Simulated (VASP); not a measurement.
# TaRu (P4/mmm) in VASP: notebook

The runs below take TaRu through single point, with PBEsol.

Everything below comes from runs of VASP 6.6.1. Logs are shortened: lines on timing, memory, paths and dates and some standing lists are left out, and cuts for length are marked.

### Step 1. The cell of the first run

It takes space group P4/mmm (No. 123, tetragonal). Conventional cell: a = 2.993 Å, b = 2.993 Å, c = 3.342 Å, α = 90.00°, β = 90.00°, γ = 90.00°. Within 3.6 Å of Ta (site symmetry 4/mmm) lie 8 Ru at 2.70 Å and 6 Ta at 2.99 to 3.34 Å. Within 3.6 Å of Ru (site symmetry 4/mmm) lie 8 Ta at 2.70 Å and 6 Ru at 2.99 to 3.34 Å.

### Step 2. Single point, PBEsol

INCAR reads:

```
ALGO = Normal
EDIFF = 1E-6
ENCUT = 500
GGA = PS
GGA_COMPAT = F
ISIF = 2
ISMEAR = 0
LASPH = T
LCHARG = T
LELF = T
LREAL = F
LVHAR = T
LWAVE = F
NBANDS = 20
NELM = 120
PREC = Accurate
SIGMA = 0.05
```

KPOINTS reads:

```
k-points
0
Gamma
  8 8 8
```

POSCAR reads:

```
TaRu
1.0
    2.9928959920      0.0000000000      0.0000000000
    0.0000000000      2.9928959920      0.0000000000
    0.0000000000      0.0000000000      3.3416587945
Ta Ru
1 1
Direct
    0.5000000000      0.5000000000      0.5000000000
    0.0000000000      0.0000000000      0.0000000000
```

Potentials or basis: VASP PAW PBE potentials, release 64 (Ta_pv, Ru_pv).

Command:

```sh
$ cat potpaw_PBE.64/Ta_pv/POTCAR potpaw_PBE.64/Ru_pv/POTCAR > POTCAR
$ mpirun -np 1 vasp_std > vasp.out
```

OUTCAR:

```text
EDIFF = 1E-6
   ENCUT = 500
   GGA = PS
   ISIF = 2
   ISMEAR = 0
   LASPH = T
   LREAL = F
   NELM = 120
   PREC = Accurate

 ion  position               nearest neighbor table
   1  0.500  0.500  0.500-   2 2.70   2 2.70   2 2.70   2 2.70   2 2.70   2 2.70   2 2.70   2 2.70

   2  0.000  0.000  0.000-   1 2.70   1 2.70   1 2.70   1 2.70   1 2.70   1 2.70   1 2.70   1 2.70

  LATTYP: Found a simple tetragonal cell.
 ALAT       =     2.9928959920
 C/A-ratio  =     1.1165302114

  Lattice vectors:

 A1 = (   2.9928959920,   0.0000000000,   0.0000000000)
 A2 = (   0.0000000000,   2.9928959920,   0.0000000000)
 A3 = (   0.0000000000,   0.0000000000,   3.3416587945)

Analysis of symmetry for initial positions (statically):
=====================================================================
 Subroutine PRICEL returns:
 Original cell was already a primitive cell.

 Routine SETGRP: Setting up the symmetry group for a
 simple tetragonal supercell.

 Subroutine GETGRP returns: Found 16 space group operations
 (whereof 16 operations were pure point group operations)
 out of a pool of 16 trial point group operations.

The static configuration has the point symmetry D_4h.

Analysis of symmetry for dynamics (positions and initial velocities):
=====================================================================
 Subroutine PRICEL returns:
 Original cell was already a primitive cell.

 Routine SETGRP: Setting up the symmetry group for a
 simple tetragonal supercell.

 Subroutine GETGRP returns: Found 16 space group operations
 (whereof 16 operations were pure point group operations)
 out of a pool of 16 trial point group operations.

The dynamic configuration has the point symmetry D_4h.

 Subroutine INISYM returns: Found 16 space group operations
 (whereof 16 operations are pure point group operations),
 and found     1 'primitive' translations

----------------------------------------------------------------------------------------

                                     Primitive cell

  volume of cell :      29.9327

  direct lattice vectors                    reciprocal lattice vectors
     2.992895992  0.000000000  0.000000000     0.334124541  0.000000000  0.000000000
     0.000000000  2.992895992  0.000000000     0.000000000  0.334124541  0.000000000
     0.000000000  0.000000000  3.341658794     0.000000000  0.000000000  0.299252575

  length of vectors
     2.992895992  2.992895992  3.341658794     0.334124541  0.334124541  0.299252575

  position of ions in fractional coordinates (direct lattice)
     0.500000000  0.500000000  0.500000000
     0.000000000  0.000000000  0.000000000

  ion indices of the primitive-cell ions
   primitive index   ion index
                 1           1
                 2           2

----------------------------------------------------------------------------------------

 KPOINTS: k-points

Automatic generation of k-mesh.
 Grid dimensions read from file:
 generate k-points for:    8    8    8

 Generating k-lattice:

  Cartesian coordinates                     Fractional coordinates (reciprocal lattice)
     0.041765568  0.000000000  0.000000000     0.125000000  0.000000000  0.000000000
     0.000000000  0.041765568  0.000000000     0.000000000  0.125000000  0.000000000
     0.000000000  0.000000000  0.037406572     0.000000000  0.000000000  0.125000000

  Length of vectors
     0.041765568  0.041765568  0.037406572

  Shift w.r.t. Gamma in fractional coordinates (k-lattice)
     0.000000000  0.000000000  0.000000000

 Subroutine IBZKPT returns following result:
 ===========================================

 Found     75 irreducible k-points:

 Following reciprocal coordinates:
            Coordinates               Weight
  0.000000  0.000000  0.000000      1.000000
  0.125000  0.000000  0.000000      4.000000
  0.250000  0.000000  0.000000      4.000000
  0.375000  0.000000  0.000000      4.000000
  0.500000  0.000000  0.000000      2.000000
  0.125000  0.125000  0.000000      4.000000
[... 16 lines left out ...]
  0.375000  0.125000  0.125000     16.000000
  0.500000  0.125000  0.125000      8.000000
 [... further k-points ...]
   k-points           NKPTS =     75   k-points in BZ     NKDIM =     75   number of bands    NBANDS=     20
   number of dos      NEDOS =    301   number of ions     NIONS =      2
   total plane-waves  NPLWV =  13824
   dimension x,y,z NGX =    24 NGY =   24 NGZ =   24
   dimension x,y,z NGXF=    48 NGYF=   48 NGZF=   48
   ions per type =               1   1
   NGX,Y,Z   is equivalent  to a cutoff of  13.33, 13.33, 11.94 a.u.
   NGXF,Y,Z  is equivalent  to a cutoff of  26.66, 26.66, 23.88 a.u.
 SYSTEM =  unknown system
   PREC   = accura    normal or accurate (medium, high low for compatibility)
   ISTART =      0    job   : 0-new  1-cont  2-samecut
   ICHARG =      2    charge: 1-file 2-atom 10-const
   ISPIN  =      1    spin polarized calculation?
   LNONCOLLINEAR =      F non collinear calculations
   LSORBIT =      F    spin-orbit coupling
   LASPH  =      T    aspherical Exc in radial PAW
   ENCUT  =  500.0 eV  36.75 Ry    6.06 a.u.   5.46  5.46  6.09*2*pi/ulx,y,z
   NELM   =    120;   NELMIN=  2; NELMDL= -5     # of ELM steps
   EDIFF  = 0.1E-05   stopping-criterion for ELM
   LREAL  =      F    real-space projection
   EDIFFG = 0.1E-04   stopping-criterion for IOM
   NSW    =      0    number of steps for IOM
   IBRION =     -1    ionic relax: 0-MD 1-quasi-New 2-CG
   NFREE  =      0    steps in history (QN), initial steepest desc. (CG)
   ISIF   =      2    stress and relaxation
   ISYM   =      2    0-nonsym 1-usesym 2-fastsym
   POTIM  = 0.5000    time-step for ionic-motion
   TEBEG  =    0.0;   TEEND  =   0.0 temperature during run
   PSTRESS=    0.0 pullay stress
   NELECT =      25.0000    total number of electrons
   NUPDOWN=      -1.0000    fix difference up-down
   EMIN   =  10.00;   EMAX   =-10.00  energy-range for DOS
   EFERMI =   0.00;   METHOD = LEGACY
   ISMEAR =     0;   SIGMA  =   0.05  broadening in eV -4-tet -1-fermi 0-gaus
   EFERMI_NEDOS =   21; number of points for ismear=-14 and -15
   IALGO  =     38    algorithm
   IMIX   =      4    mixing-type and parameters
     AMIX     =   0.40;   BMIX     =  1.00
     AMIX_MAG =   1.60;   BMIX_MAG =  1.00
  volume/ion in A,a.u.               =      14.97       101.00
  Fermi-wavevector in a.u.,A,eV,Ry     =   1.541723  2.913434 32.339826  2.376910
  Thomas-Fermi vector in A             =   2.647629
   LORBIT       =      0    0 simple, 1 ext, 2 COOP (PROOUT), +10 PAW based schemes
   GGA     = PS    functional components
   LHFCALC =     F    Hartree Fock is set to
   AEXX    =    0.0000 exact exchange contribution
   IVDW    =     0    specifies the selected vdW correction
   LEPSILON=     F    determine dielectric tensor
   LRPA    =     F    only Hartree local field effects (RPA)
 non-spin polarized calculation
 Gauss-broadening in eV      SIGMA  =   0.05
  energy-cutoff  :      500.00
  volume of cell :       29.93
 maximum number of plane-waves:       776
 NGX is ok and might be reduce to    24
   NGX = 11   NGY = 11   NGZ = 13

 number of electron      24.9999990 magnetization

 Free energy of the ion-electron system (eV)
  ---------------------------------------------------
  ext. energy  EPLUGINS =         0.00000000
  ---------------------------------------------------
  free energy    TOTEN  =       -23.26187180 eV

  energy without entropy =      -23.25771226  energy(sigma->0) =      -23.25979203

 E-fermi :   9.9027     XC(G=0): -13.7085

 val. band max:        9.8948160067   @ k =   0.3750   0.1250   0.3750
 cond. band min:       9.9175666737   @ k =   0.5000   0.0000   0.2500
 fundamental gap:      0.0227506669
 Fermi energy:         9.9027488934

 k-point     1 :       0.0000    0.0000    0.0000
  band No.  band energies     occupation
      1     -33.1502      2.00000
      2     -33.0604      2.00000
      3     -33.0604      2.00000
      4     -24.7773      2.00000
      5     -24.6216      2.00000
      6     -24.6216      2.00000
[... 12 lines left out ...]
     19      19.7307      0.00000
     20      19.7307      0.00000

 k-point     2 :       0.1250    0.0000    0.0000
  band No.  band energies     occupation
      1     -33.1444      2.00000
      2     -33.0884      2.00000
      3     -33.0563      2.00000
      4     -24.7774      2.00000
      5     -24.7107      2.00000
      6     -24.6187      2.00000
[... 12 lines left out ...]
     19      18.7503      0.00000
     20      20.2873      0.00000

 k-point     3 :       0.2500    0.0000    0.0000
  band No.  band energies     occupation
      1     -33.1556      2.00000
      2     -33.1304      2.00000
      3     -33.0463      2.00000
      4     -24.9208      2.00000
      5     -24.7779      2.00000
      6     -24.6117      2.00000
[... 12 lines left out ...]
     19      20.2874      0.00000
     20      21.7502      0.00000

 k-point     4 :       0.3750    0.0000    0.0000
  band No.  band energies     occupation
      1     -33.2220      2.00000
      2     -33.1164      2.00000
      3     -33.0362      2.00000
      4     -25.1241      2.00000
      5     -24.7783      2.00000
      6     -24.6047      2.00000
[... 12 lines left out ...]
     19      20.2871      0.00000
     20      23.2601      0.00000

 k-point     5 :       0.5000    0.0000    0.0000
  band No.  band energies     occupation
      1     -33.2493      2.00000
      2     -33.1106      2.00000
      3     -33.0320      2.00000
      4     -25.2066      2.00000
      5     -24.7785      2.00000
      6     -24.6018      2.00000
[... 12 lines left out ...]
     19      20.2865      0.00000
     20      23.2576      0.00000

 k-point     6 :       0.1250    0.1250    0.0000
  band No.  band energies     occupation
      1     -33.1390      2.00000
      2     -33.0890      2.00000
      3     -33.0811      2.00000
      4     -24.7762      2.00000
      5     -24.7192      2.00000
      6     -24.6914      2.00000
[... 12 lines left out ...]
     19      19.6921      0.00000
     20      20.1723      0.00000

 k-point     7 :       0.2500    0.1250    0.0000
  band No.  band energies     occupation
      1     -33.1543      2.00000
      2     -33.1259      2.00000
      3     -33.0764      2.00000
      4     -24.9111      2.00000
      5     -24.7733      2.00000
      6     -24.6905      2.00000
[... 12 lines left out ...]
     19      20.2866      0.00000
     20      21.9917      0.00000
[... 277 lines left out ...]
 k-point    20 :       0.5000    0.0000    0.1250
  band No.  band energies     occupation
      1     -33.2533      2.00000
      2     -33.1245      2.00000
      3     -33.0311      2.00000
      4     -25.1921      2.00000
      5     -24.7943      2.00000
      6     -24.5990      2.00000
[... 12 lines left out ...]
     19      20.2862      0.00000
     20      23.2100      0.00000

 k-point    21 :       0.1250    0.1250    0.1250
  band No.  band energies     occupation
      1     -33.1475      2.00000
      2     -33.0865      2.00000
      3     -33.0804      2.00000
      4     -24.8104      2.00000
      5     -24.7127      2.00000
      6     -24.6945      2.00000
[... 12 lines left out ...]
     19      20.2778      0.00000
     20      20.6064      0.00000

 k-point    22 :       0.2500    0.1250    0.1250
  band No.  band energies     occupation
      1     -33.1564      2.00000
      2     -33.1341      2.00000
      3     -33.0753      2.00000
      4     -24.9080      2.00000
      5     -24.7964      2.00000
      6     -24.6906      2.00000
[... 12 lines left out ...]
     19      20.2812      0.00000
     20      20.6494      0.00000

 k-point    23 :       0.3750    0.1250    0.1250
  band No.  band energies     occupation
      1     -33.2244      2.00000
      2     -33.1250      2.00000
      3     -33.0671      2.00000
      4     -25.0983      2.00000
      5     -24.7903      2.00000
      6     -24.6776      2.00000
[... 12 lines left out ...]
     19      20.2859      0.00000
     20      22.2565      0.00000

 k-point    24 :       0.5000    0.1250    0.1250
  band No.  band energies     occupation
      1     -33.2529      2.00000
      2     -33.1208      2.00000
      3     -33.0636      2.00000
      4     -25.1759      2.00000
      5     -24.7876      2.00000
      6     -24.6719      2.00000
[... 12 lines left out ...]
     19      20.2858      0.00000
     20      23.0100      0.00000

 [... further k-points ...]
[... 5 lines left out ...]
  --------------------------------------------------------------------------------------
  -------------------------------------------------------------------------------------
  Total        1.9191290      1.9191290      1.9221571      0.0000000      0.0000000      0.0000000
  in kB      102.7234012    102.7234012    102.8854865      0.0000000      0.0000000      0.0000000
  external PRESSURE =     102.7774296 kB  Pullay stress =       0.0000000 kB

 VOLUME and BASIS-vectors are now :
 -----------------------------------------------------------------------------
  energy-cutoff  :      500.00
  volume of cell :       29.93
      direct lattice vectors                 reciprocal lattice vectors
     2.992895992  0.000000000  0.000000000     0.334124541  0.000000000  0.000000000
     0.000000000  2.992895992  0.000000000     0.000000000  0.334124541  0.000000000
     0.000000000  0.000000000  3.341658794     0.000000000  0.000000000  0.299252575

 POSITION                                       TOTAL-FORCE (eV/Angst)
 -----------------------------------------------------------------------------------
      1.49645      1.49645      1.67083         0.000000      0.000000      0.000000
      0.00000      0.00000      0.00000         0.000000      0.000000      0.000000
 -----------------------------------------------------------------------------------
    total drift:                                0.000000      0.000000     -0.000000

  FREE ENERGIE OF THE ION-ELECTRON SYSTEM (eV)
  ---------------------------------------------------
  free  energy   TOTEN  =       -23.2618718013 eV

  energy  without entropy=      -23.2577122619  energy(sigma->0) =      -23.25979203
```

It took 25 s on 1 thread of Intel Xeon (Emerald Rapids), shared host; peak memory 0.17 GiB.

Results:

```yaml
Free_energy: -23.2619 eV
Pressure: 10.3 GPa
Band_gap_on_the_k_mesh: zero (an odd number of electrons rules out a gap without spin polarisation)
```

Levels at points of the mesh, in eV from the Fermi level:
| k point | band 10 | band 11 | band 12 | band 13 | band 14 | band 15 |
| --- | --- | --- | --- | --- | --- | --- |
| (0.00, 0.00, 0.00) | -2.55 | -2.55 | -1.57 | 0.40 | 1.92 | 4.66 |
| (0.50, 0.00, 0.00) | -2.78 | -2.26 | -2.11 | -1.30 | -0.78 | 0.48 |
| (0.50, 0.50, 0.00) | -4.93 | 0.32 | 1.27 | 1.58 | 1.58 | 3.25 |
| (0.00, 0.00, 0.50) | -2.78 | -1.92 | -1.92 | -0.86 | 0.04 | 0.87 |
| (0.50, 0.00, 0.50) | -3.69 | -0.97 | 0.64 | 0.67 | 0.77 | 1.09 |
| (0.50, 0.50, 0.50) | -3.47 | -2.70 | -2.70 | -0.41 | 0.36 | 3.98 |

Caveat: the cell stands under pressure; the PAW data sets were made with another functional, which shifts forces and pressure a little; spin-orbit coupling is left out, which moves the levels of the heavy elements.

(Part 1 of 2 ends here.)

The gap in the log of VASP goes by the Fermi energy; the results here count the filled bands.